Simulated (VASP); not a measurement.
# Au (P-1) in VASP: single point with PBE

Aim: the single point of Au with PBE.

Everything below comes from runs of VASP 6.6.1. Logs are shortened: lines on timing, memory, paths and dates and some standing lists are left out, and cuts for length are marked.

**1. The cell of the first run**

The typed cell holds 2 atoms: a = 2.871 Å, b = 2.876 Å, c = 5.293 Å, α = 103.14°, β = 102.66°, γ = 90.26°.

**2. Single point, PBE, non-collinear spin, zero start, spin-orbit coupling**

Contents of INCAR:

```
PREC     = Accurate       # precision mode
ENCUT    = 520            # plane-wave cutoff, eV
EDIFF    = 1E-6           # SCF threshold, eV
ISMEAR   = -1             # smearing method
SIGMA    = 0.05           # smearing width, eV
LREAL    = False          # projectors in reciprocal space
LASPH    = True           # aspherical terms in the spheres
NELM     = 150            # most SCF steps
ALGO     = Normal         # electronic algorithm
ISIF     = 2              # what is computed and relaxed
LWAVE    = False          # write WAVECAR
LCHARG   = False          # write CHGCAR
LNONCOLLINEAR= True           # non-collinear magnetism
MAGMOM   = 0 0 0 0 0 0    # initial moments
LORBIT   = 11             # projections on sites
LSORBIT  = True           # spin-orbit coupling
GGA_COMPAT= False        
LORBMOM  = True         
LMAXMIX  = 4              # l up to which the mixer works
GGA      = PE             # functional
NBANDS   = 34             # bands
```

Contents of KPOINTS:

```
Automatic mesh
0
Gamma
  8 8 4
```

Contents of POSCAR:

```
Au
1.0
    2.8707087400      0.0000000000      0.0000000000
   -0.0132094400      2.8754912700      0.0000000000
   -1.1602089100     -1.2086602100      5.0205878500
Au
2
Direct
    0.3271380000      0.3340380000      0.7259450000
    0.6728620000      0.6659620000      0.2740550000
```

Potentials or basis: VASP PAW PBE potentials, release 64 (Au).

Command:

```bash
$ cat potpaw_PBE.64/Au/POTCAR > POTCAR
$ mpirun -np 1 vasp_ncl > vasp.out
```

OUTCAR:

```text
PREC = Accurate
   ENCUT = 520
   EDIFF = 1E-6
   ISMEAR = -1
   LREAL = False
   LASPH = True
   NELM = 150
   ISIF = 2
   LNONCOLLINEAR = True
   LORBIT = 11
   LSORBIT = True
   GGA = PE

 ion  position               nearest neighbor table
   1  0.327  0.334  0.726-   2 2.79   2 2.97   2 3.04   2 3.06   2 3.11
   2  0.673  0.666  0.274-   1 2.79   1 2.97   1 3.04   1 3.06   1 3.11

  LATTYP: Found a triclinic cell.
 ALAT       =     2.8707087400
 B/A-ratio  =     1.4186468241
 C/A-ratio  =     2.8424930302
 COS(alpha) =     0.0022337915
 COS(beta)  =     0.5581870916
 COS(gamma) =     0.7081406302

  Lattice vectors:

 A1 = (  -2.8707087400,   0.0000000000,   0.0000000000)
 A2 = (  -2.8839181800,   2.8754912700,   0.0000000000)
 A3 = (  -4.5547896900,  -4.5423223300,  -5.0205878500)

Analysis of symmetry for initial positions (statically):
=====================================================================
 Subroutine PRICEL returns:
 Original cell was already a primitive cell.

 Routine SETGRP: Setting up the symmetry group for a
 triclinic supercell.

 Subroutine GETGRP returns: Found  2 space group operations
 (whereof  2 operations were pure point group operations)
 out of a pool of  2 trial point group operations.

The static configuration has the point symmetry S_2 .

Analysis of symmetry for dynamics (positions and initial velocities):
=====================================================================
 Subroutine PRICEL returns:
 Original cell was already a primitive cell.

 Routine SETGRP: Setting up the symmetry group for a
 triclinic supercell.

 Subroutine GETGRP returns: Found  2 space group operations
 (whereof  2 operations were pure point group operations)
 out of a pool of  2 trial point group operations.

The dynamic configuration has the point symmetry S_2 .

Analysis of structural, dynamic, and magnetic symmetry:
=====================================================================
 Subroutine PRICEL returns:
 Original cell was already a primitive cell.

 Routine SETGRP: Setting up the symmetry group for a
 triclinic supercell.

 Subroutine GETGRP returns: Found  2 space group operations
 (whereof  2 operations were pure point group operations)
 out of a pool of  2 trial point group operations.

The overall configuration has the point symmetry S_2 .

 Subroutine INISYM returns: Found  2 space group operations
 (whereof  2 operations are pure point group operations),
 and found     1 'primitive' translations
[... 1065 lines left out ...]
      1.60483      1.58373      1.37592         0.009391      0.004366      0.150897
 -----------------------------------------------------------------------------------
    total drift:                                0.000000      0.000000     -0.000000

  FREE ENERGIE OF THE ION-ELECTRON SYSTEM (eV)
  ---------------------------------------------------
  free  energy   TOTEN  =        -6.7302824470 eV

  energy  without entropy=       -6.7252083839  energy(sigma->0) =       -6.72774542

 orbital moment (x)

 # of ion     p       d       tot
 ----------------------------------------
  1         0.000   0.000   0.000
  2         0.000   0.000   0.000
 ----------------------------------------
            0.000   0.000   0.000

 orbital moment (y)

 # of ion     p       d       tot
 ----------------------------------------
  1        -0.000  -0.000  -0.000
  2        -0.000  -0.000  -0.000
 ----------------------------------------
           -0.000  -0.000  -0.000

 orbital moment (z)

 # of ion     p       d       tot
 ----------------------------------------
  1         0.000   0.000   0.000
  2         0.000   0.000   0.000
 ----------------------------------------
            0.000   0.000   0.000

 Spin-Orbit-Coupling matrix elements

 Ion:    1  E_soc:     -0.5500797
 l=   1
     0.0000000    -0.0210714    -0.0212020
    -0.0210714     0.0000000    -0.0211337
    -0.0212020    -0.0211337     0.0000000
 l=   2
     0.0000000    -0.0117937     0.0000000    -0.0118083    -0.0582046
    -0.0117937     0.0000000    -0.0433505    -0.0125789    -0.0152428
     0.0000000    -0.0433505     0.0000000    -0.0434209     0.0000000
    -0.0118083    -0.0125789    -0.0434209     0.0000000    -0.0152332
    -0.0582046    -0.0152428     0.0000000    -0.0152332     0.0000000
 l=   3
     0.0000000     0.0000000     0.0000000     0.0000000     0.0000000     0.0000000     0.0000000
     0.0000000     0.0000000     0.0000000     0.0000000     0.0000000     0.0000000     0.0000000
     0.0000000     0.0000000     0.0000000     0.0000000     0.0000000     0.0000000     0.0000000
     0.0000000     0.0000000     0.0000000     0.0000000     0.0000000     0.0000000     0.0000000
     0.0000000     0.0000000     0.0000000     0.0000000     0.0000000     0.0000000     0.0000000
     0.0000000     0.0000000     0.0000000     0.0000000     0.0000000     0.0000000     0.0000000
     0.0000000     0.0000000     0.0000000     0.0000000     0.0000000     0.0000000     0.0000000

 Ion:    2  E_soc:     -0.5500797
 l=   1
     0.0000000    -0.0210714    -0.0212020
    -0.0210714     0.0000000    -0.0211337
    -0.0212020    -0.0211337     0.0000000
 l=   2
     0.0000000    -0.0117937     0.0000000    -0.0118083    -0.0582046
    -0.0117937     0.0000000    -0.0433505    -0.0125789    -0.0152428
     0.0000000    -0.0433505     0.0000000    -0.0434209     0.0000000
    -0.0118083    -0.0125789    -0.0434209     0.0000000    -0.0152332
    -0.0582046    -0.0152428     0.0000000    -0.0152332     0.0000000
 l=   3
     0.0000000     0.0000000     0.0000000     0.0000000     0.0000000     0.0000000     0.0000000
     0.0000000     0.0000000     0.0000000     0.0000000     0.0000000     0.0000000     0.0000000
     0.0000000     0.0000000     0.0000000     0.0000000     0.0000000     0.0000000     0.0000000
     0.0000000     0.0000000     0.0000000     0.0000000     0.0000000     0.0000000     0.0000000
     0.0000000     0.0000000     0.0000000     0.0000000     0.0000000     0.0000000     0.0000000
     0.0000000     0.0000000     0.0000000     0.0000000     0.0000000     0.0000000     0.0000000
     0.0000000     0.0000000     0.0000000     0.0000000     0.0000000     0.0000000     0.0000000

 total charge

# of ion       s       p       d       tot
------------------------------------------
    1        0.544   0.266   8.731   9.540
    2        0.544   0.266   8.731   9.540
--------------------------------------------------
tot          1.089   0.531  17.461  19.081

 magnetization (x)

# of ion       s       p       d       tot
------------------------------------------
    1       -0.000  -0.000   0.000   0.000
    2       -0.000  -0.000   0.000   0.000
--------------------------------------------------
tot         -0.000  -0.000   0.000   0.000

 magnetization (y)

# of ion       s       p       d       tot
------------------------------------------
    1        0.000   0.000  -0.000  -0.000
    2        0.000   0.000  -0.000  -0.000
--------------------------------------------------
tot          0.000   0.000  -0.000  -0.000

 magnetization (z)

# of ion       s       p       d       tot
------------------------------------------
    1       -0.000  -0.000   0.000   0.000
    2       -0.000  -0.000   0.000   0.000
--------------------------------------------------
tot         -0.000  -0.000   0.000   0.000
```

OSZICAR:

```text
N       E                     dE             d eps       ncg     rms          rms(c)
DAV:   1     0.135830732898E+03    0.13583E+03   -0.11087E+04  8976   0.123E+03
DAV:   2    -0.387059298095E+01   -0.13970E+03   -0.13097E+03  9698   0.281E+02
DAV:   3    -0.728643774126E+01   -0.34158E+01   -0.33809E+01 10508   0.435E+01
DAV:   4    -0.730987004380E+01   -0.23432E-01   -0.23421E-01 10050   0.368E+00
DAV:   5    -0.731016526583E+01   -0.29522E-03   -0.29522E-03 10088   0.457E-01    0.103E+01
DAV:   6    -0.675573690870E+01    0.55443E+00   -0.13305E+00  9796   0.104E+01    0.699E+00
DAV:   7    -0.673382758868E+01    0.21909E-01   -0.62316E-02 10018   0.212E+00    0.388E+00
DAV:   8    -0.673037704054E+01    0.34505E-02   -0.19240E-03  9486   0.306E-01    0.145E+00
DAV:   9    -0.673026230854E+01    0.11473E-03   -0.40452E-04  9968   0.168E-01    0.891E-02
DAV:  10    -0.673027146562E+01   -0.91571E-05   -0.21644E-05  9832   0.342E-02    0.325E-02
DAV:  11    -0.673028041110E+01   -0.89455E-05   -0.37860E-06  9892   0.160E-02    0.101E-02
DAV:  12    -0.673028280882E+01   -0.23977E-05   -0.84672E-07  8360   0.834E-03    0.980E-03
DAV:  13    -0.673028244702E+01    0.36180E-06   -0.64012E-08  4736   0.222E-03
   1 F= -.67302824E+01 E0= -.67277454E+01  d E =-.507406E-02  mag=    -0.0000     0.0000     0.0000
```

stdout:

```text
POSCAR found type information on POSCAR Au
 POSCAR found :  1 types and       2 ions
 scaLAPACK will be used
 LDA part: xc-table for (Slater+PW92), standard interpolation
 POSCAR, INCAR and KPOINTS ok, starting setup
 FFT: planning ... GRIDC
 FFT: planning ... GRID_SOFT
 FFT: planning ... GRID
 WAVECAR not read
 entering main loop
```

It took 3 min on 1 thread of AMD EPYC 9R45 (Zen 5), shared host; peak memory 0.38 GiB.

What came out:

```yaml
Free_energy: -6.7303 eV
Pressure: -7.7 GPa
Largest_force: 0.151 eV/Å
Net_moment: 0.00 μB per cell
Valence_electrons_inside_the_program's_atomic_spheres: Au 9.54
```

Forces in eV/Å, atoms in the order of the input:
```
Au  -0.009 -0.004 -0.151
Au   0.009  0.004  0.151
```

Moments on the atoms (μB; x, y, z):
```
Au  0.00 0.00 0.00
Au  0.00 0.00 0.00
```

Caveat: the cell stands under tension.
